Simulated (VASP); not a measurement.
**What goes wrong when the gap of FeS2 (Marcasite) is computed with a bad input**

Some runs for the gap of FeS2 (Marcasite) get a fault in the input on purpose. Which of them show, and how? The starting structure is a measured crystal structure from the Crystallography Open Database. Cell and atoms stay as given unless a step says otherwise.

Program: VASP 6.6.1. Level of theory: Kohn-Sham DFT with plane waves and PAW; LDA. Results are calculated unless marked as measured.

**1. The starting structure**

It takes space group Pnnm (No. 58, orthorhombic). The conventional cell has a = 4.445 Å, b = 5.425 Å, c = 3.386 Å, α = 90.00°, β = 90.00°, γ = 90.00°. Fe has 6 S at 2.24 to 2.25 Å nearest. Nearest to S lie 1 S at 2.21 Å and 3 Fe at 2.24 to 2.25 Å. Farther neighbours and most contacts between anions are not listed.

Coordinates:

```cif
data_structure
_symmetry_space_group_name_H-M 'P 1'
_symmetry_Int_Tables_number 1
_cell_length_a 4.4446
_cell_length_b 5.4246
_cell_length_c 3.3864
_cell_angle_alpha 90.000
_cell_angle_beta 90.000
_cell_angle_gamma 90.000
_cell_volume 81.65
loop_
_atom_site_label
_atom_site_type_symbol
_atom_site_fract_x
_atom_site_fract_y
_atom_site_fract_z
_atom_site_occupancy
Fe1 Fe 0.50000 0.50000 0.50000 1
Fe2 Fe 0.00000 0.00000 0.00000 1
S3 S 0.29960 0.87870 0.50000 1
S4 S 0.70040 0.12130 0.50000 1
S5 S 0.79960 0.62130 0.00000 1
S6 S 0.20040 0.37870 0.00000 1
```

**2. Reference bands**

Input file INCAR:

```
SYSTEM = FeS2
PREC = Accurate
ENCUT = 350
EDIFF = 1E-06
NELM = 100
ISMEAR = 0
SIGMA = 0.03
LREAL = .FALSE.
ALGO = Normal
GGA = CA
NBANDS = 39
ISPIN = 2
MAGMOM = 3 -3 0 0 0 0
LMAXMIX = 4
LORBIT = 11
LWAVE = .FALSE.
LCHARG = .FALSE.
KPAR = 4
```

Input file POSCAR:

```
FeS2
1.0
    4.4446000000      0.0000000000      0.0000000000
    0.0000000000      5.4246000000      0.0000000000
    0.0000000000      0.0000000000      3.3864000000
Fe S
2 4
Direct
    0.5000000000      0.5000000000      0.5000000000
    0.0000000000      0.0000000000      0.0000000000
    0.2996000000      0.8787000000      0.5000000000
    0.7004000000      0.1213000000      0.5000000000
    0.7996000000      0.6213000000      0.0000000000
    0.2004000000      0.3787000000      0.0000000000
```

Input file KPOINTS:

```
Automatic mesh
0
Gamma
6 4 6
0 0 0
```

Input file KPOINTS_OPT:

```
Line mode
8
Line-mode
Reciprocal
  0.00000000   0.00000000   0.00000000 GAMMA
  0.00000000   0.00000000   0.50000000 X

  0.00000000   0.00000000   0.50000000 X
  0.50000000   0.00000000   0.50000000 S

  0.50000000   0.00000000   0.50000000 S
  0.50000000   0.00000000   0.00000000 Y

  0.50000000   0.00000000   0.00000000 Y
  0.00000000   0.00000000   0.00000000 GAMMA

  0.00000000   0.00000000   0.00000000 GAMMA
  0.00000000   0.50000000   0.00000000 Z

  0.00000000   0.50000000   0.00000000 Z
  0.00000000   0.50000000   0.50000000 U

  0.00000000   0.50000000   0.50000000 U
  0.50000000   0.50000000   0.50000000 R

  0.50000000   0.50000000   0.50000000 R
  0.50000000   0.50000000   0.00000000 T

  0.50000000   0.50000000   0.00000000 T
  0.00000000   0.50000000   0.00000000 Z

  0.50000000   0.00000000   0.00000000 Y
  0.50000000   0.50000000   0.00000000 T

  0.00000000   0.50000000   0.50000000 U
  0.00000000   0.00000000   0.50000000 X

  0.50000000   0.00000000   0.50000000 S
  0.50000000   0.50000000   0.50000000 R
```

Potentials, in the order of the species: Fe and S (LDA family, release 64).

The run is started by

```
$ mpirun -np 4 vasp_std
```

The log of the run:

```text
[banner, memory and clock lines left out]
running    4 mpi-ranks, on    1 nodes
 distrk:  each k-point on    1 cores,    4 groups
 distr:  one band on    1 cores,    1 groups

 POSCAR found type information on POSCAR FeS
 POSCAR found :  2 types and       6 ions
 LDA part: xc-table for (Slater(with rela. corr.)+CA(PZ))
 , standard interpolation
 POSCAR, INCAR and KPOINTS ok, starting setup
 FFT: planning ... GRIDC
 FFT: planning ... GRID_SOFT
 FFT: planning ... GRID
 WAVECAR not read
 entering main loop
       N       E                     dE             d eps       ncg     rms          rms(c)
DAV:   1     0.261601326992E+03    0.26160E+03   -0.12837E+04  7608   0.789E+02
DAV:   2    -0.167789916305E+02   -0.27838E+03   -0.25483E+03  8013   0.229E+02
DAV:   3    -0.429156396479E+02   -0.26137E+02   -0.25004E+02  9145   0.796E+01
DAV:   4    -0.438622630561E+02   -0.94662E+00   -0.93961E+00  9438   0.163E+01
DAV:   5    -0.439005032464E+02   -0.38240E-01   -0.38223E-01 10088   0.319E+00    0.304E+01
DAV:   6    -0.554977924826E+02   -0.11597E+02   -0.59139E+01  9308   0.937E+01    0.386E+01
DAV:   7    -0.416947165018E+02    0.13803E+02   -0.28218E+01  9395   0.980E+01    0.930E+00
DAV:   8    -0.419315208010E+02   -0.23680E+00   -0.31929E+00 11208   0.897E+00    0.466E+00
DAV:   9    -0.418148493438E+02    0.11667E+00   -0.23818E-01 10374   0.617E+00    0.191E+00
DAV:  10    -0.418153332591E+02   -0.48392E-03   -0.30400E-02 10921   0.108E+00    0.895E-01
DAV:  11    -0.418138195814E+02    0.15137E-02   -0.53997E-03 11862   0.638E-01    0.365E-01
DAV:  12    -0.418137190817E+02    0.10050E-03   -0.74228E-04 10722   0.204E-01    0.183E-01
DAV:  13    -0.418137183671E+02    0.71464E-06   -0.98039E-05 11716   0.761E-02    0.941E-02
DAV:  14    -0.418137100775E+02    0.82896E-05   -0.21816E-05 11858   0.458E-02    0.306E-02
DAV:  15    -0.418137100870E+02   -0.94888E-08   -0.30603E-06  7784   0.111E-02
   1 F= -.41813710E+02 E0= -.41813710E+02  d E =-.244723E-21  mag=    -0.0000
 Start KPOINTS_OPT (optional k-point list driver)
k-point batch [1-48\96]
       N       E                     dE             ncg
DAV:   1     0.188039726158E+05   -0.12137E+05     7584
DAV:   2     0.564596285739E+04   -0.13158E+05     8020
DAV:   3     0.444277133429E+04   -0.12032E+04     9025
DAV:   4     0.440297947060E+04   -0.39792E+02     9314
DAV:   5     0.440161110075E+04   -0.13684E+01     9843
DAV:   6     0.440155873642E+04   -0.52364E-01     9731
DAV:   7     0.440155594374E+04   -0.27927E-02    10193
DAV:   8     0.440155580393E+04   -0.13981E-03     8764
DAV:   9     0.440155579583E+04   -0.80972E-05     6746
DAV:  10     0.440155579522E+04   -0.60833E-06     5752
k-point batch [49-96\96]
       N       E                     dE             ncg
DAV:   1     0.187098055583E+05   -0.28480E+05     7624
DAV:   2     0.566850728928E+04   -0.13041E+05     8013
DAV:   3     0.446662446471E+04   -0.12019E+04     8979
DAV:   4     0.442721584028E+04   -0.39409E+02     9202
DAV:   5     0.442585737570E+04   -0.13585E+01     9839
DAV:   6     0.442580526231E+04   -0.52113E-01     9543
DAV:   7     0.442580233636E+04   -0.29259E-02    10133
DAV:   8     0.442580218298E+04   -0.15338E-03     8576
DAV:   9     0.442580217355E+04   -0.94339E-05     6757
DAV:  10     0.442580217283E+04   -0.71677E-06     5731
```

It took 3.1 min on 4 MPI ranks of AMD EPYC 7R43, shared host; peak memory 1.2 GiB.

Lines that name or quote the potential files are left out of all logs, and their timing lines are given in words.

Parts of OUTCAR (step 2):

```text
ion  position               nearest neighbor table
   1  0.500  0.500  0.500-   3 2.24   4 2.24   5 2.25   6 2.25   5 2.25   6 2.25
   2  0.000  0.000  0.000-   5 2.24   6 2.24   3 2.25   4 2.25   3 2.25   4 2.25
   3  0.300  0.879  0.500-   4 2.21   1 2.24   2 2.25   2 2.25
   4  0.700  0.121  0.500-   3 2.21   1 2.24   2 2.25   2 2.25
   5  0.800  0.621  0.000-   6 2.21   2 2.24   1 2.25   1 2.25
   6  0.200  0.379  0.000-   5 2.21   2 2.24   1 2.25   1 2.25

  LATTYP: Found a simple orthorhombic cell.
 ALAT       =     3.3864000000
 B/A-ratio  =     1.3124852351
 C/A-ratio  =     1.6018781006

 Subroutine GETGRP returns: Found  8 space group operations
 (whereof  4 operations were pure point group operations)

The static configuration has the point symmetry C_2h.
 The point group associated with its full space group is D_2h.

 Found     48 irreducible k-points:

   k-points           NKPTS =     48   k-points in BZ     NKDIM =     48   number of bands    NBANDS=     39

   dimension x,y,z NGX =    28 NGY =   36 NGZ =   24
   dimension x,y,z NGXF=    56 NGYF=   72 NGZF=   48

   ENCUT  =  350.0 eV  25.72 Ry    5.07 a.u.   6.78  8.27  5.17*2*pi/ulx,y,z

   NELECT =      40.0000    total number of electrons

 k-points in reciprocal lattice and weights: Automatic mesh
   0.00000000  0.00000000  0.00000000       0.007
   0.16666667  0.00000000  0.00000000       0.014
   0.33333333  0.00000000  0.00000000       0.014
   0.50000000  0.00000000  0.00000000       0.007
   0.00000000  0.25000000  0.00000000       0.014
   0.16666667  0.25000000  0.00000000       0.028
   0.33333333  0.25000000  0.00000000       0.028
   0.50000000  0.25000000  0.00000000       0.014
   0.00000000  0.50000000  0.00000000       0.007
[...]
0.33333333  0.50000000  0.50000000       0.014
   0.50000000  0.50000000  0.50000000       0.007

 average (electrostatic) potential at core
       1 -41.8100       2 -41.8100       3 -85.3877       4 -85.3877       5 -85.3877
       6 -85.3877

 E-fermi :   7.8001

 spin component 1
 k-point     1 :       0.0000    0.0000    0.0000
  band No.  band energies     occupation
    ...
     16       6.4886      1.00000
     17       6.6428      1.00000
     18       6.8690      1.00000
     19       6.9002      1.00000
     20       7.0522      1.00000
     21       8.8448      0.00000
     22       8.9646      0.00000
     23      10.4085      0.00000
     24      10.6270      0.00000
     25      10.8922      0.00000
    ...

 k-point     2 :       0.1667    0.0000    0.0000
  band No.  band energies     occupation
    ...
     16       6.5739      1.00000
     17       6.6148      1.00000
     18       6.8808      1.00000
     19       6.9448      1.00000
     20       7.0115      1.00000
     21       8.9367      0.00000
     22       9.2052      0.00000
     23      10.0080      0.00000
     24      10.2758      0.00000
     25      10.4533      0.00000
    ...

 k-point     3 :       0.3333    0.0000    0.0000
  band No.  band energies     occupation
    ...
     16       6.6520      1.00000
     17       6.8832      1.00000
     18       6.9350      1.00000
     19       6.9895      1.00000
     20       7.5278      1.00000
     21       9.3043      0.00000
     22       9.3414      0.00000
     23       9.5355      0.00000
     24       9.5687      0.00000
     25       9.9380      0.00000
    ...

 k-point     4 :       0.5000    0.0000    0.0000
  band No.  band energies     occupation
    ...
     16       6.4290      1.00000
     17       6.9649      1.00000
     18       6.9649      1.00000
     19       7.5291      1.00000
     20       7.5292      1.00000
     21       9.2515      0.00000
     22       9.2515      0.00000
     23       9.5709      0.00000
     24       9.5709      0.00000
     25      10.1900      0.00000
    ...

 k-point     5 :       0.0000    0.2500    0.0000
  band No.  band energies     occupation
    ...
     16       6.5791      1.00000
     17       6.6527      1.00000
     18       6.8520      1.00000
     19       7.0474      1.00000
     20       7.0823      1.00000
     21       8.7679      0.00000
     22       8.8020      0.00000
     23      10.2808      0.00000
     24      10.2981      0.00000
     25      10.4372      0.00000
    ...

 k-point     6 :       0.1667    0.2500    0.0000
  band No.  band energies     occupation
    ...
     16       6.6295      1.00000
     17       6.7558      1.00000
     18       6.7960      1.00000
     19       6.8640      1.00000
     20       7.2940      1.00000
     21       8.7194      0.00000
     22       9.2285      0.00000
     23      10.0801      0.00000
     24      10.1848      0.00000
     25      10.3043      0.00000
    ...

  Total       -5.4257944     -5.9445224     -5.8131214      0.0000000      0.0000000      0.0000000
  in kB     -106.4719619   -116.6511142   -114.0725933      0.0000000      0.0000000      0.0000000
  external PRESSURE =    -112.3985565 kB  Pullay stress =       0.0000000 kB

  energy-cutoff  :      350.00
  volume of cell :       81.65
      direct lattice vectors                 reciprocal lattice vectors
     4.444600000  0.000000000  0.000000000     0.224992125  0.000000000  0.000000000
     0.000000000  5.424600000  0.000000000     0.000000000  0.184345390  0.000000000
     0.000000000  0.000000000  3.386400000     0.000000000  0.000000000  0.295298842

 POSITION                                       TOTAL-FORCE (eV/Angst)
 -----------------------------------------------------------------------------------
      2.22230      2.71230      1.69320         0.000000      0.000000      0.000000
      0.00000      0.00000      0.00000         0.000000      0.000000      0.000000
      1.33160      4.76660      1.69320        -0.463202     -0.272883      0.000000
      3.11300      0.65800      1.69320         0.463202      0.272883      0.000000
      3.55390      3.37030      0.00000        -0.463202      0.272883      0.000000
      0.89070      2.05430      0.00000         0.463202     -0.272883      0.000000
 -----------------------------------------------------------------------------------
    total drift:                                0.000000      0.000000      0.000000

  FREE ENERGIE OF THE ION-ELECTRON SYSTEM (eV)
  ---------------------------------------------------
  free  energy   TOTEN  =       -41.8137100870 eV

  energy  without entropy=      -41.8137100870  energy(sigma->0) =      -41.81371009

 total charge
# of ion       s       p       d       tot
------------------------------------------
    1        0.436   0.642   6.522   7.600
    2        0.436   0.642   6.522   7.600
    3        1.344   2.282   0.000   3.626
    4        1.344   2.282   0.000   3.626
    5        1.344   2.282   0.000   3.626
    6        1.344   2.282   0.000   3.626
--------------------------------------------------
tot          6.248  10.411  13.044  29.702

 magnetization (x)
# of ion       s       p       d       tot
------------------------------------------
    1       -0.000  -0.000  -0.000  -0.000
    2        0.000   0.000   0.000   0.000
    3       -0.000  -0.000   0.000  -0.000
    4       -0.000  -0.000   0.000  -0.000
    5        0.000   0.000   0.000   0.000
    6        0.000   0.000   0.000   0.000
--------------------------------------------------
tot          0.000   0.000   0.000   0.000

[... 2 further parts left out ...]
```

The moments of the start collapse, so the state is non-magnetic; other starts or orders were not tried. At this level the cell is under a tension of 11.2 GPa, so at these settings it is away from equilibrium.

The reference gap is 0.676 eV.

**3. Bands with a k mesh far too coarse and no band path**

A slip made on purpose: a k mesh far too coarse and no band path. Against step 2 the input has a 1×1×1 mesh and no band path (also changed: NELM, NBANDS, NCORE and KPAR).

INCAR: that of step 2 with these lines changed.

```diff
@@ -4,3 +4,3 @@
 EDIFF = 1E-06
-NELM = 100
+NELM = 60
 ISMEAR = 0
@@ -10,3 +10,3 @@
 GGA = CA
-NBANDS = 39
+NBANDS = 29
 ISPIN = 2
@@ -17,2 +17,2 @@
 LCHARG = .FALSE.
-KPAR = 4
+NCORE = 4
```

POSCAR is that of step 2.

Input file KPOINTS:

```
Automatic mesh
0
Gamma
1 1 1
0 0 0
```

The run is started by

```
$ mpirun -np 4 vasp_std
```

The log of the run:

```text
[banner, memory and clock lines left out]
running    4 mpi-ranks, on    1 nodes
[...]
LDA part: xc-table for (Slater(with rela. corr.)+CA(PZ))
 , standard interpolation
 POSCAR, INCAR and KPOINTS ok, starting setup
[...]
entering main loop
       N       E                     dE             d eps       ncg     rms          rms(c)
DAV:   1     0.296398294286E+03    0.29640E+03   -0.13747E+04   116   0.105E+03
DAV:   2    -0.687686155465E+01   -0.30328E+03   -0.29184E+03   116   0.300E+02
DAV:   3    -0.389201182427E+02   -0.32043E+02   -0.30763E+02   168   0.105E+02
DAV:   4    -0.406004071642E+02   -0.16803E+01   -0.15811E+01   176   0.241E+01
[...]
DAV:  13    -0.397466163020E+02   -0.35967E-04   -0.29396E-04   184   0.154E-01    0.868E-02
DAV:  14    -0.397465974864E+02    0.18816E-04   -0.87989E-05   184   0.978E-02    0.241E-02
DAV:  15    -0.397465984393E+02   -0.95282E-06   -0.80744E-06   136   0.173E-02
   1 F= -.39746598E+02 E0= -.39746598E+02  d E =-.161782E-13  mag=     0.0000
```

It took 4.4 s on 4 MPI ranks; peak memory 0.33 GiB.

OUTCAR, selected parts (step 3):

```text
  Total      -14.5301143    -14.8596879      7.5607318      0.0000000      0.0000000      0.0000000
  in kB     -285.1287153   -291.5960336    148.3664686      0.0000000      0.0000000      0.0000000
  external PRESSURE =    -142.7860934 kB  Pullay stress =       0.0000000 kB

 POSITION                                       TOTAL-FORCE (eV/Angst)
 -----------------------------------------------------------------------------------
      2.22230      2.71230      1.69320        -0.000000      0.000000      0.000000
      0.00000      0.00000      0.00000        -0.000000      0.000000      0.000000
      1.33160      4.76660      1.69320         3.350008      2.383817      0.000000
      3.11300      0.65800      1.69320        -3.350008     -2.383817     -0.000000
      3.55390      3.37030      0.00000         3.350008     -2.383817      0.000000
      0.89070      2.05430      0.00000        -3.350008      2.383817     -0.000000
 -----------------------------------------------------------------------------------
    total drift:                                0.000000      0.000000      0.000000

  FREE ENERGIE OF THE ION-ELECTRON SYSTEM (eV)
  ---------------------------------------------------
  free  energy   TOTEN  =       -39.7465984393 eV

  energy  without entropy=      -39.7465984393  energy(sigma->0) =      -39.74659844

 magnetization (x)
# of ion       s       p       d       tot
------------------------------------------
    1        0.000   0.000   0.000   0.000
    2       -0.000  -0.000  -0.000  -0.000
    3        0.000   0.000   0.000   0.000
    4        0.000   0.000   0.000   0.000
    5       -0.000  -0.000   0.000  -0.000
    6       -0.000  -0.000   0.000  -0.000
--------------------------------------------------
tot          0.000   0.000   0.000   0.000

[... 1 part as in an earlier step ...]

[... 2 further parts left out ...]
[key lines of the parts left out:]
E-fermi :   8.0907
```

With a k mesh far too coarse and no band path the gap is 0.736 eV, +0.061 eV from the reference, read on the mesh alone.

[end of part 1 of 2]

[Lines on the potential files, build, host, timing and source positions are cut from VASP's logs without a mark.]

[Logs are printed without paths, hosts, clocks, repeated set-up lines and the standing remarks that a program may print on its own settings, such as how far it seeks lower states.]

[Hosts, paths, dates, database ids (printed as entryN), source tags and the programs' standing remarks are cut or masked in the printed files.]
